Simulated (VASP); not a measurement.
# FeAs (Westerveldite): how cutoff and mesh change the moments, part 2 of 2

How far do the magnetic moments of FeAs (Westerveldite) depend on cutoff and mesh? The starting structure is a measured crystal structure from the Crystallography Open Database. The reference starts from antiferromagnetic moments, in one pattern that fits into this cell.

VASP 6.6.1.

Results so far: reference 1.26 μB on Fe; a 3×5×3 mesh 1.25 μB on Fe.

The database entry behind the starting cell differs from later determinations by our own check (old inner coordinates), so it need not match the best structure at ambient conditions.

## 4. Run with an 8×12×8 mesh (continued)

Level of this step: PBEsol, spin-polarised from an antiferromagnetic start; plane waves and PAW (As, Fe) (VASP).

OUTCAR, selected parts (step 4):

```text
  Total       -5.2522448     -7.1206476     -6.7956808      0.0000000      0.0000000      0.0000000
  in kB      -76.0933845   -103.1623994    -98.4543507      0.0000000      0.0000000      0.0000000
  external PRESSURE =     -92.5700449 kB  Pullay stress =       0.0000000 kB

 POSITION                                       TOTAL-FORCE (eV/Angst)
 -----------------------------------------------------------------------------------
      1.63170      2.52975      5.54576         0.108159      0.000000      0.178820
      3.80730      0.84325      0.48224        -0.108159      0.000000     -0.178820
      1.08780      0.84325      2.53176        -0.108159      0.000000      0.178820
      4.35120      2.52975      3.49624         0.108159      0.000000     -0.178820
      2.66511      2.52975      1.86868         0.341959      0.000000     -0.709095
      2.77389      0.84325      4.15932        -0.341959      0.000000      0.709095
      0.05439      0.84325      4.88268        -0.341959     -0.000000     -0.709095
      5.38461      2.52975      1.14532         0.341959      0.000000      0.709095
 -----------------------------------------------------------------------------------
    total drift:                                0.000000      0.000000     -0.000000

  FREE ENERGIE OF THE ION-ELECTRON SYSTEM (eV)
  ---------------------------------------------------
  free  energy   TOTEN  =       -58.2389622929 eV

  energy  without entropy=      -58.2532824148  energy(sigma->0) =      -58.24373567

 magnetization (x)
# of ion       s       p       d       tot
------------------------------------------
    1        0.002  -0.007   0.000  -0.005
    2       -0.002   0.007  -0.000   0.005
    3        0.002  -0.007   0.000  -0.005
    4       -0.002   0.007  -0.000   0.005
    5        0.014   0.018   1.232   1.264
    6       -0.014  -0.018  -1.232  -1.264
    7        0.014   0.018   1.232   1.264
    8       -0.014  -0.018  -1.232  -1.264
--------------------------------------------------
tot          0.000   0.000   0.000   0.000

[... 1 part as in an earlier step ...]

[... 2 further parts left out ...]
[key lines of the parts left out:]
E-fermi :   6.9362
```

An 8×12×8 mesh: the moments inside the Fe spheres have a mean size of 1.26 μB, and the cell carries 0.00 μB, with no gap.

## 5. Run with a cutoff of 550 eV

Against step 2 the input has ENCUT = 550.

The input, INCAR:

```
SYSTEM = FeAs
PREC = Accurate
ENCUT = 550
EDIFF = 1E-06
NELM = 150
ISMEAR = 1
SIGMA = 0.15
LREAL = .FALSE.
ALGO = Normal
GGA = PS
NBANDS = 38
ISPIN = 2
MAGMOM = 0 0 0 0 3 -3 3 -3
LMAXMIX = 4
LORBIT = 11
LWAVE = .FALSE.
LCHARG = .FALSE.
KPAR = 4
```

The input, POSCAR:

```
FeAs
1.0
    5.4390000000      0.0000000000      0.0000000000
    0.0000000000      3.3730000000      0.0000000000
    0.0000000000      0.0000000000      6.0280000000
As Fe
4 4
Direct
    0.3000000000      0.7500000000      0.9200000000
    0.7000000000      0.2500000000      0.0800000000
    0.2000000000      0.2500000000      0.4200000000
    0.8000000000      0.7500000000      0.5800000000
    0.4900000000      0.7500000000      0.3100000000
    0.5100000000      0.2500000000      0.6900000000
    0.0100000000      0.2500000000      0.8100000000
    0.9900000000      0.7500000000      0.1900000000
```

The input, KPOINTS:

```
Automatic mesh
0
Gamma
6 10 6
0 0 0
```

The projector-augmented-wave data sets are As and Fe (PBE family, release 64).

Started as:

```console
mpirun -np 4 vasp_std
```

What it wrote:

```text
[... set-up lines as in an earlier step ...]
 entering main loop
       N       E                     dE             d eps       ncg     rms          rms(c)
DAV:   1     0.413038390628E+03    0.41304E+03   -0.22157E+04 14592   0.153E+03
DAV:   2    -0.229070937204E+02   -0.43595E+03   -0.41665E+03 14592   0.357E+02
DAV:   3    -0.616991581603E+02   -0.38792E+02   -0.35973E+02 17296   0.123E+02
DAV:   4    -0.636527233241E+02   -0.19536E+01   -0.19231E+01 18946   0.268E+01
[...]
DAV:  14    -0.582376413931E+02   -0.64660E-05   -0.45825E-05 22778   0.693E-02    0.194E-02
DAV:  15    -0.582376444355E+02   -0.30425E-05   -0.10472E-05 18430   0.371E-02    0.161E-02
DAV:  16    -0.582376443502E+02    0.85309E-07   -0.22274E-06 10194   0.153E-02
   1 F= -.58237644E+02 E0= -.58242289E+02  d E =0.139325E-01  mag=     0.0000
```

Run time: 6.4 min. Hardware: 4 MPI ranks of AMD EPYC 7R43, shared host; peak memory 2.7 GiB; 25 min of CPU time.

OUTCAR, selected parts (step 5):

```text
  Total       -5.0787242     -6.9449009     -6.6372253     -0.0000000      0.0000000      0.0000000
  in kB      -73.5794550   -100.6162186    -96.1586815     -0.0000000      0.0000000      0.0000000
  external PRESSURE =     -90.1181183 kB  Pullay stress =       0.0000000 kB

 POSITION                                       TOTAL-FORCE (eV/Angst)
 -----------------------------------------------------------------------------------
      1.63170      2.52975      5.54576         0.108430     -0.000000      0.178416
      3.80730      0.84325      0.48224        -0.108430     -0.000000     -0.178416
      1.08780      0.84325      2.53176        -0.108430      0.000000      0.178416
      4.35120      2.52975      3.49624         0.108430     -0.000000     -0.178416
      2.66511      2.52975      1.86868         0.342846     -0.000000     -0.708870
      2.77389      0.84325      4.15932        -0.342846      0.000000      0.708870
      0.05439      0.84325      4.88268        -0.342846      0.000000     -0.708870
      5.38461      2.52975      1.14532         0.342846     -0.000000      0.708870
 -----------------------------------------------------------------------------------
    total drift:                                0.000000      0.000000     -0.000000

  FREE ENERGIE OF THE ION-ELECTRON SYSTEM (eV)
  ---------------------------------------------------
  free  energy   TOTEN  =       -58.2376443502 eV

  energy  without entropy=      -58.2515768129  energy(sigma->0) =      -58.24228850

 magnetization (x)
# of ion       s       p       d       tot
------------------------------------------
    1        0.002  -0.007   0.000  -0.005
    2       -0.002   0.007  -0.000   0.005
    3        0.002  -0.007   0.000  -0.005
    4       -0.002   0.007  -0.000   0.005
    5        0.014   0.018   1.233   1.265
    6       -0.014  -0.018  -1.233  -1.265
    7        0.014   0.018   1.233   1.265
    8       -0.014  -0.018  -1.233  -1.265
--------------------------------------------------
tot          0.000   0.000  -0.000  -0.000

[... 1 part as in an earlier step ...]

[... 2 further parts left out ...]
[key lines of the parts left out:]
E-fermi :   6.9351
```

A cutoff of 550 eV: the moments inside the Fe spheres have a mean size of 1.26 μB, and the cell carries 0.00 μB, with no gap.

## 6. The runs compared

```csv
run,mean size of the moment on Fe (μB),cell (μB),gap on the mesh (eV),core minutes
reference,1.26,0.0,none,11.4
a 3×5×3 mesh,1.25,0.0,none,2.8
an 8×12×8 mesh,1.26,0.0,none,29.9
a cutoff of 550 eV,1.26,0.0,none,25.5
```

Core minutes are wall time times ranks of the run shown, on a shared host.

## 7. Outcome

```yaml
mean_size_of_the_moment_on_fe_reference: 1.26 μB
mean_size_of_the_moment_on_fe_a_3x5x3_mesh: 1.25 μB
mean_size_of_the_moment_on_fe_an_8x12x8_mesh: 1.26 μB
mean_size_of_the_moment_on_fe_a_cutoff_of_550_ev: 1.26 μB
```

In words: The Fe moment is 1.26 μB in the reference and moves most with a 3×5×3 mesh, by -0.015 μB. On finer settings it changes by -0.001 μB with an 8×12×8 mesh and +0.000 μB with a cutoff of 550 eV. The functional and the magnetic order aren't tested here. Further runs on this material are not shown.

[Lines on the potential files, build, host, timing and source positions are cut from VASP's logs without a mark.]

[Logs are printed without paths, hosts, clocks, repeated set-up lines and the standing remarks that a program may print on its own settings, such as how far it seeks lower states.]

[Hosts, paths, dates, database ids (printed as entryN), source tags and the programs' standing remarks are cut or masked in the printed files.]
